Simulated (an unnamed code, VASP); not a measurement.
# NiTe (Imgreite): VASP beside the unnamed code

One calculation is typed for both programs; each brings its own data sets and cutoff. How far apart do they land? The cell comes out of the VASP series on this material, whose earlier steps may have relaxed, scaled or displaced it; both programs get it as it stands.

Main program and level: unnamed code; plane waves, with VASP 6.6.1 beside it; relaxation of cell and atoms at PBEsol and relaxation of cell and atoms at PBE.

## 1. Set-up

The structure is hexagonal, space group P6_3/mmc (No. 194). Conventional cell: a = 3.971 Å, b = 3.971 Å, c = 5.187 Å, α = 90.00°, β = 90.00°, γ = 120.00°. Nearest to Te lie 6 Ni at 2.63 Å. Ni has 2 Ni at 2.59 Å and 6 Te at 2.63 Å nearest. Farther neighbours and most contacts between anions are not listed.

Structure file:

```xyz
4
Lattice="3.9712 0.0000 0.0000 -1.9856 3.4391 0.0000 0.0000 0.0000 5.1875" Properties=species:S:1:pos:R:3 pbc="T T T"
Te    1.9856    1.1464    3.8906
Te    0.0000    2.2928    1.2969
Ni    0.0000    0.0000    2.5937
Ni    0.0000    0.0000    0.0000
```

## 2. VASP: relaxation of cell and atoms, PBEsol

The relaxed volume is the usual yardstick between codes: its relative difference is about their pressure difference at one cell divided by the bulk modulus.

Lines of VASP's logs that name or quote its potential files are left out.

File INCAR:

```
SYSTEM = NiTe
PREC = Accurate
ENCUT = 450
EDIFF = 1E-06
NELM = 100
ISMEAR = 0
SIGMA = 0.05
LREAL = .FALSE.
ALGO = Normal
GGA = PS
NBANDS = 24
ISPIN = 2
MAGMOM = 0 0 0 0
LASPH = .TRUE.
LMAXMIX = 4
LORBIT = 11
LWAVE = .FALSE.
LCHARG = .FALSE.
KPAR = 8
IBRION = 2
NSW = 50
ISIF = 3
EDIFFG = -0.006
```

File POSCAR:

```
NiTe
1.0
    3.9711755414      0.0000000000      0.0000000000
   -1.9855877707      3.4391389017      0.0000000000
    0.0000000000      0.0000000000      5.1874739809
Te Ni
2 2
Direct
    0.6666666667      0.3333333333      0.7500000000
    0.3333333333      0.6666666667      0.2500000000
    0.0000000000      0.0000000000      0.5000000000
    0.0000000000      0.0000000000      0.0000000000
```

File KPOINTS:

```
Automatic mesh
0
Gamma
12 12 6
0 0 0
```

The projector-augmented-wave data sets are Te and Ni (PBE family, release 64).

Run with:

```console
mpirun -np 8 vasp_std
```

Numbers of over 12 decimals in the logs are rounded to 6 here.

Log:

```text
[banner, memory and clock lines left out]
running    8 mpi-ranks, on    1 nodes
 distrk:  each k-point on    1 cores,    8 groups
 distr:  one band on    1 cores,    1 groups

 POSCAR found type information on POSCAR TeNi
 POSCAR found :  2 types and       4 ions
|                                                                             |
|           W    W    AA    RRRRR   N    N  II  N    N   GGGG   !!!           |
|           W    W   A  A   R    R  NN   N  II  NN   N  G    G  !!!           |
|           W    W  A    A  R    R  N N  N  II  N N  N  G       !!!           |
|           W WW W  AAAAAA  RRRRR   N  N N  II  N  N N  G  GGG   !            |
|           WW  WW  A    A  R   R   N   NN  II  N   NN  G    G                |
|           W    W  A    A  R    R  N    N  II  N    N   GGGG   !!!           |
|                                                                             |
|     For optimal performance we recommend to set                             |
|       NCORE = 2 up to number-of-cores-per-socket                            |
|     NCORE specifies how many cores store one orbital (NPAR=cpu/NCORE).      |
|     This setting can greatly improve the performance of VASP for DFT.       |
|     The default, NCORE=1 might be grossly inefficient on modern             |
|     multi-core architectures or massively parallel machines. Do your        |
|     Unfortunately you need to use the default for GW and RPA                |
|     calculations (for HF NCORE is supported but not extensively tested      |
|     yet).                                                                   |
|                                                                             |

|                                                                             |
|               ----> ADVICE to this user running VASP <----                  |
|                                                                             |
|     You enforced a specific xc type in the INCAR file but a different       |
|     [... a line on the potential file left out ...]
|     I HOPE YOU KNOW WHAT YOU ARE DOING!                                     |
|                                                                             |

 LDA part: xc-table for (Slater+PW92), standard interpolation
 POSCAR, INCAR and KPOINTS ok, starting setup
 FFT: planning ... GRIDC
 FFT: planning ... GRID_SOFT
 FFT: planning ... GRID
 WAVECAR not read
 entering main loop
       N       E                     dE             d eps       ncg     rms          rms(c)
DAV:   1     0.176448006952E+03    0.17645E+03   -0.12114E+04  7320   0.124E+03
DAV:   2    -0.104027521696E+02   -0.18685E+03   -0.17592E+03  7504   0.274E+02
DAV:   3    -0.211960752336E+02   -0.10793E+02   -0.10418E+02  9368   0.782E+01
DAV:   4    -0.214755590029E+02   -0.27948E+00   -0.27920E+00  8872   0.119E+01
DAV:   5    -0.214830224694E+02   -0.74635E-02   -0.74630E-02  9792   0.197E+00    0.179E+01
DAV:   6    -0.232176108106E+02   -0.17346E+01   -0.18252E+01  7920   0.760E+01    0.171E+01
DAV:   7    -0.202973928177E+02    0.29202E+01   -0.80612E+00  8624   0.609E+01    0.590E+00
DAV:   8    -0.202968414354E+02    0.55138E-03   -0.67408E-01  7992   0.449E+00    0.255E+00
DAV:   9    -0.202702971874E+02    0.26544E-01   -0.75660E-02  8800   0.472E+00    0.137E+00
DAV:  10    -0.202706337062E+02   -0.33652E-03   -0.33740E-03  8432   0.388E-01    0.137E+00
DAV:  11    -0.202721353073E+02   -0.15016E-02   -0.58982E-04 10600   0.380E-01    0.138E+00
DAV:  12    -0.203138434753E+02   -0.41708E-01   -0.52117E-02 10104   0.291E+00    0.205E+00
DAV:  13    -0.202864930601E+02    0.27350E-01   -0.10984E-02 10168   0.156E+00    0.140E+00
DAV:  14    -0.202763913922E+02    0.10102E-01   -0.64179E-03 11064   0.833E-01    0.100E+00
DAV:  15    -0.202723998579E+02    0.39915E-02   -0.19267E-03 11264   0.486E-01    0.775E-01
DAV:  16    -0.202707337955E+02    0.16661E-02   -0.44266E-04 11088   0.250E-01    0.616E-01
DAV:  17    -0.202697133871E+02    0.10204E-02   -0.28651E-04 11192   0.211E-01    0.466E-01
DAV:  18    -0.202684868435E+02    0.12265E-02   -0.11992E-03 10512   0.449E-01    0.132E-01
DAV:  19    -0.202683786112E+02    0.10823E-03   -0.45697E-04 11416   0.189E-01    0.865E-03
DAV:  20    -0.202683814774E+02   -0.28662E-05   -0.15125E-05  8568   0.302E-02    0.111E-02
DAV:  21    -0.202683804777E+02    0.99974E-06   -0.70498E-07  4624   0.113E-02
   1 F= -.20268380E+02 E0= -.20265346E+02  d E =-.202684E+02  mag=     0.0000
 curvature:   0.00 expect dE= 0.000E+00 dE for cont linesearch  0.000E+00
 trial: gam= 0.00000 g(F)=  0.428E-46 g(S)=  0.470E-04 ort = 0.000E+00 (trialstep = 0.100E+01)
 search vector abs. value=  0.470E-04
 bond charge predicted
       N       E                     dE             d eps       ncg     rms          rms(c)
DAV:   1    -0.202692447806E+02   -0.86330E-03   -0.82325E-03  8064   0.130E+00    0.273E-01
DAV:   2    -0.202706318033E+02   -0.13870E-02   -0.12605E-02  8472   0.211E+00    0.391E-01
DAV:   3    -0.202684123849E+02    0.22194E-02   -0.54350E-03  8504   0.145E+00    0.543E-02
DAV:   4    -0.202683942274E+02    0.18158E-04   -0.17657E-04  7688   0.761E-02    0.289E-02
DAV:   5    -0.202683847410E+02    0.94864E-05   -0.16431E-05  9800   0.681E-02    0.833E-03
DAV:   6    -0.202683844760E+02    0.26495E-06   -0.13590E-06  4336   0.120E-02
   2 F= -.20268384E+02 E0= -.20265348E+02  d E =-.399834E-05  mag=    -0.0000
 trial-energy change:   -0.000004  1 .order   -0.000021   -0.000047    0.000005
 step:   0.9106(harm=  0.9106)  dis= 0.00000  next Energy=   -20.268402 (dE=-0.214E-04)
 reached required accuracy - stopping structural energy minimisation
```

OUTCAR, selected parts (step 2):

```text
ion  position               nearest neighbor table
   1  0.667  0.333  0.750-   3 2.63   4 2.63   3 2.63   4 2.63   3 2.63   4 2.63   2 3.46   2 3.46
                             2 3.46   2 3.46   2 3.46   2 3.46
   2  0.333  0.667  0.250-   3 2.63   4 2.63   3 2.63   4 2.63   3 2.63   4 2.63   1 3.46   1 3.46
                             1 3.46   1 3.46   1 3.46   1 3.46
   3  0.000  0.000  0.500-   4 2.59   4 2.59   1 2.63   2 2.63   2 2.63   1 2.63   1 2.63   2 2.63

  LATTYP: Found a hexagonal cell.
 ALAT       =     3.9711755414
 C/A-ratio  =     1.3062817110

 Subroutine GETGRP returns: Found 24 space group operations
 (whereof 12 operations were pure point group operations)

The static configuration has the point symmetry D_3d.
 The point group associated with its full space group is D_6h.

 Found     76 irreducible k-points:

   k-points           NKPTS =     76   k-points in BZ     NKDIM =     76   number of bands    NBANDS=     24

   dimension x,y,z NGX =    28 NGY =   28 NGZ =   36
   dimension x,y,z NGXF=    56 NGYF=   56 NGZF=   72

   ENCUT  =  450.0 eV  33.07 Ry    5.75 a.u.   6.87  6.87  8.97*2*pi/ulx,y,z

   NELECT =      32.0000    total number of electrons

 k-points in reciprocal lattice and weights: Automatic mesh
   0.00000000  0.00000000  0.00000000       0.001
   0.08333333  0.00000000  0.00000000       0.007
   0.16666667  0.00000000  0.00000000       0.007
   0.25000000  0.00000000  0.00000000       0.007
   0.33333333  0.00000000  0.00000000       0.007
   0.41666667  0.00000000  0.00000000       0.007
   0.50000000  0.00000000  0.00000000       0.003
   0.08333333  0.08333333  0.00000000       0.007
   0.16666667  0.08333333  0.00000000       0.014
[...]
0.33333333  0.25000000  0.50000000       0.014
   0.33333333  0.33333333  0.50000000       0.002

 average (electrostatic) potential at core
       1 -85.1035       2 -85.1035       3 -81.1621       4 -81.1621

 E-fermi :   9.9727

 spin component 1
 k-point     1 :       0.0000    0.0000    0.0000
  band No.  band energies     occupation
    ...
     11       8.6979      1.00000
     12       8.6979      1.00000
     13       8.8706      1.00000
     14       8.8706      1.00000
     15       9.8353      0.99995
     16      11.2936      0.00000
     17      11.2936      0.00000
     18      11.4782      0.00000
     19      11.9107      0.00000
     20      13.6014      0.00000
    ...

 k-point     2 :       0.0833    0.0000    0.0000
  band No.  band energies     occupation
    ...
     11       8.5265      1.00000
     12       8.6912      1.00000
     13       8.6982      1.00000
     14       8.7936      1.00000
     15       9.8055      1.00000
     16      10.8334      0.00000
     17      11.3847      0.00000
     18      11.4708      0.00000
     19      12.6459      0.00000
     20      14.0692      0.00000
    ...

 k-point     3 :       0.1667    0.0000    0.0000
  band No.  band energies     occupation
    ...
     11       8.1506      1.00000
     12       8.5978      1.00000
     13       8.6752      1.00000
     14       8.6994      1.00000
     15       9.7031      1.00000
     16      10.2973      0.00000
     17      11.3639      0.00000
     18      11.6036      0.00000
     19      13.3407      0.00000
     20      14.4393      0.00000
    ...

 k-point     4 :       0.2500    0.0000    0.0000
  band No.  band energies     occupation
    ...
     12       8.3580      1.00000
     13       8.6567      1.00000
     14       8.7017      1.00000
     15       9.4703      1.00000
     16       9.7862      1.00000
     17      11.0679      0.00000
     18      11.8488      0.00000
     19      13.2125      0.00000
     20      14.8269      0.00000
     21      14.9121      0.00000
    ...

 k-point     5 :       0.3333    0.0000    0.0000
  band No.  band energies     occupation
    ...
     12       8.1429      1.00000
     13       8.6393      1.00000
     14       8.7051      1.00000
     15       9.0424      1.00000
     16       9.3573      1.00000
     17      10.7498      0.00000
     18      12.0491      0.00000
     19      12.9756      0.00000
     20      14.5473      0.00000
     21      14.6891      0.00000
    ...

 k-point     6 :       0.4167    0.0000    0.0000
  band No.  band energies     occupation
    ...
     12       8.1279      1.00000
     13       8.5560      1.00000
     14       8.6421      1.00000
     15       8.7087      1.00000
     16       9.0907      1.00000
     17      10.5782      0.00000
     18      12.1744      0.00000
     19      12.8560      0.00000
     20      14.2028      0.00000
     21      14.5966      0.00000
    ...

  Total        0.0034359      0.0034359      0.0038207      0.0000000      0.0000000      0.0000000
  in kB        0.0778022      0.0778022      0.0865155      0.0000000      0.0000000      0.0000000
  external PRESSURE =       0.0807066 kB  Pullay stress =       0.0000000 kB

  energy-cutoff  :      450.00
  volume of cell :       70.76
      direct lattice vectors                 reciprocal lattice vectors
     3.969358696  0.000000000 -0.000000000     0.251929865  0.145451775  0.000000000
    -1.984679348  3.437565468  0.000000000    -0.000000000  0.290903551 -0.000000000
    -0.000000000  0.000000000  5.185476420     0.000000000  0.000000000  0.192846311

 POSITION                                       TOTAL-FORCE (eV/Angst)
 -----------------------------------------------------------------------------------
      1.98468      1.14586      3.88911         0.000000      0.000000     -0.000000
     -0.00000      2.29171      1.29637        -0.000000     -0.000000      0.000000
     -0.00000      0.00000      2.59274        -0.000000     -0.000000      0.000000
      0.00000      0.00000     -0.00000        -0.000000      0.000000      0.000000
 -----------------------------------------------------------------------------------
    total drift:                               -0.000000      0.000000      0.000000

  FREE ENERGIE OF THE ION-ELECTRON SYSTEM (eV)
  ---------------------------------------------------
  free  energy   TOTEN  =       -20.2683844760 eV

  energy  without entropy=      -20.2623121054  energy(sigma->0) =      -20.26534829

 reached required accuracy - stopping structural energy minimisation

 total charge
# of ion       s       p       d       tot
------------------------------------------
    1        1.387   1.876   0.100   3.363
    2        1.387   1.876   0.100   3.363
    3        0.416   0.449   8.483   9.348
    4        0.416   0.449   8.483   9.348
--------------------------------------------------
tot          3.607   4.649  17.166  25.422

 magnetization (x)
# of ion       s       p       d       tot
------------------------------------------
    1       -0.000  -0.000   0.000  -0.000
    2       -0.000  -0.000   0.000  -0.000
    3        0.000   0.000  -0.000  -0.000
    4        0.000   0.000  -0.000  -0.000
--------------------------------------------------
tot         -0.000  -0.000  -0.000  -0.000

[... 1 further part left out ...]
```

CONTCAR:

```
NiTe
   1.00000000000000
     3.9693586963164718    0.0000000000000000   -0.0000000000000000
    -1.9846793481582359    3.4375654677029779    0.0000000000000000
    -0.0000000000000000    0.0000000000000000    5.1854764204416171
  Te              Ni
     2     2
Direct
     0.6666666667000030    0.3333333332999970    0.7500000000000000
     0.3333333332999970    0.6666666667000030    0.2500000000000000
     0.0000000000000000    0.0000000000000000    0.5000000000000000
     0.0000000000000000    0.0000000000000000    0.0000000000000000
```

This run allows spin, but its moments start at zero, where symmetry between the spins tends to hold them, although Ni can carry a moment.

(Continued in part 2 of 2.)

[Lines on the potential files, build, host, timing and source positions are cut from VASP's logs without a mark.]

[Logs are printed without paths, hosts, clocks, repeated set-up lines and the standing remarks that a program may print on its own settings, such as how far it seeks lower states.]

[Hosts, paths, dates, database ids (printed as entryN), source tags and the programs' standing remarks are cut or masked in the printed files.]
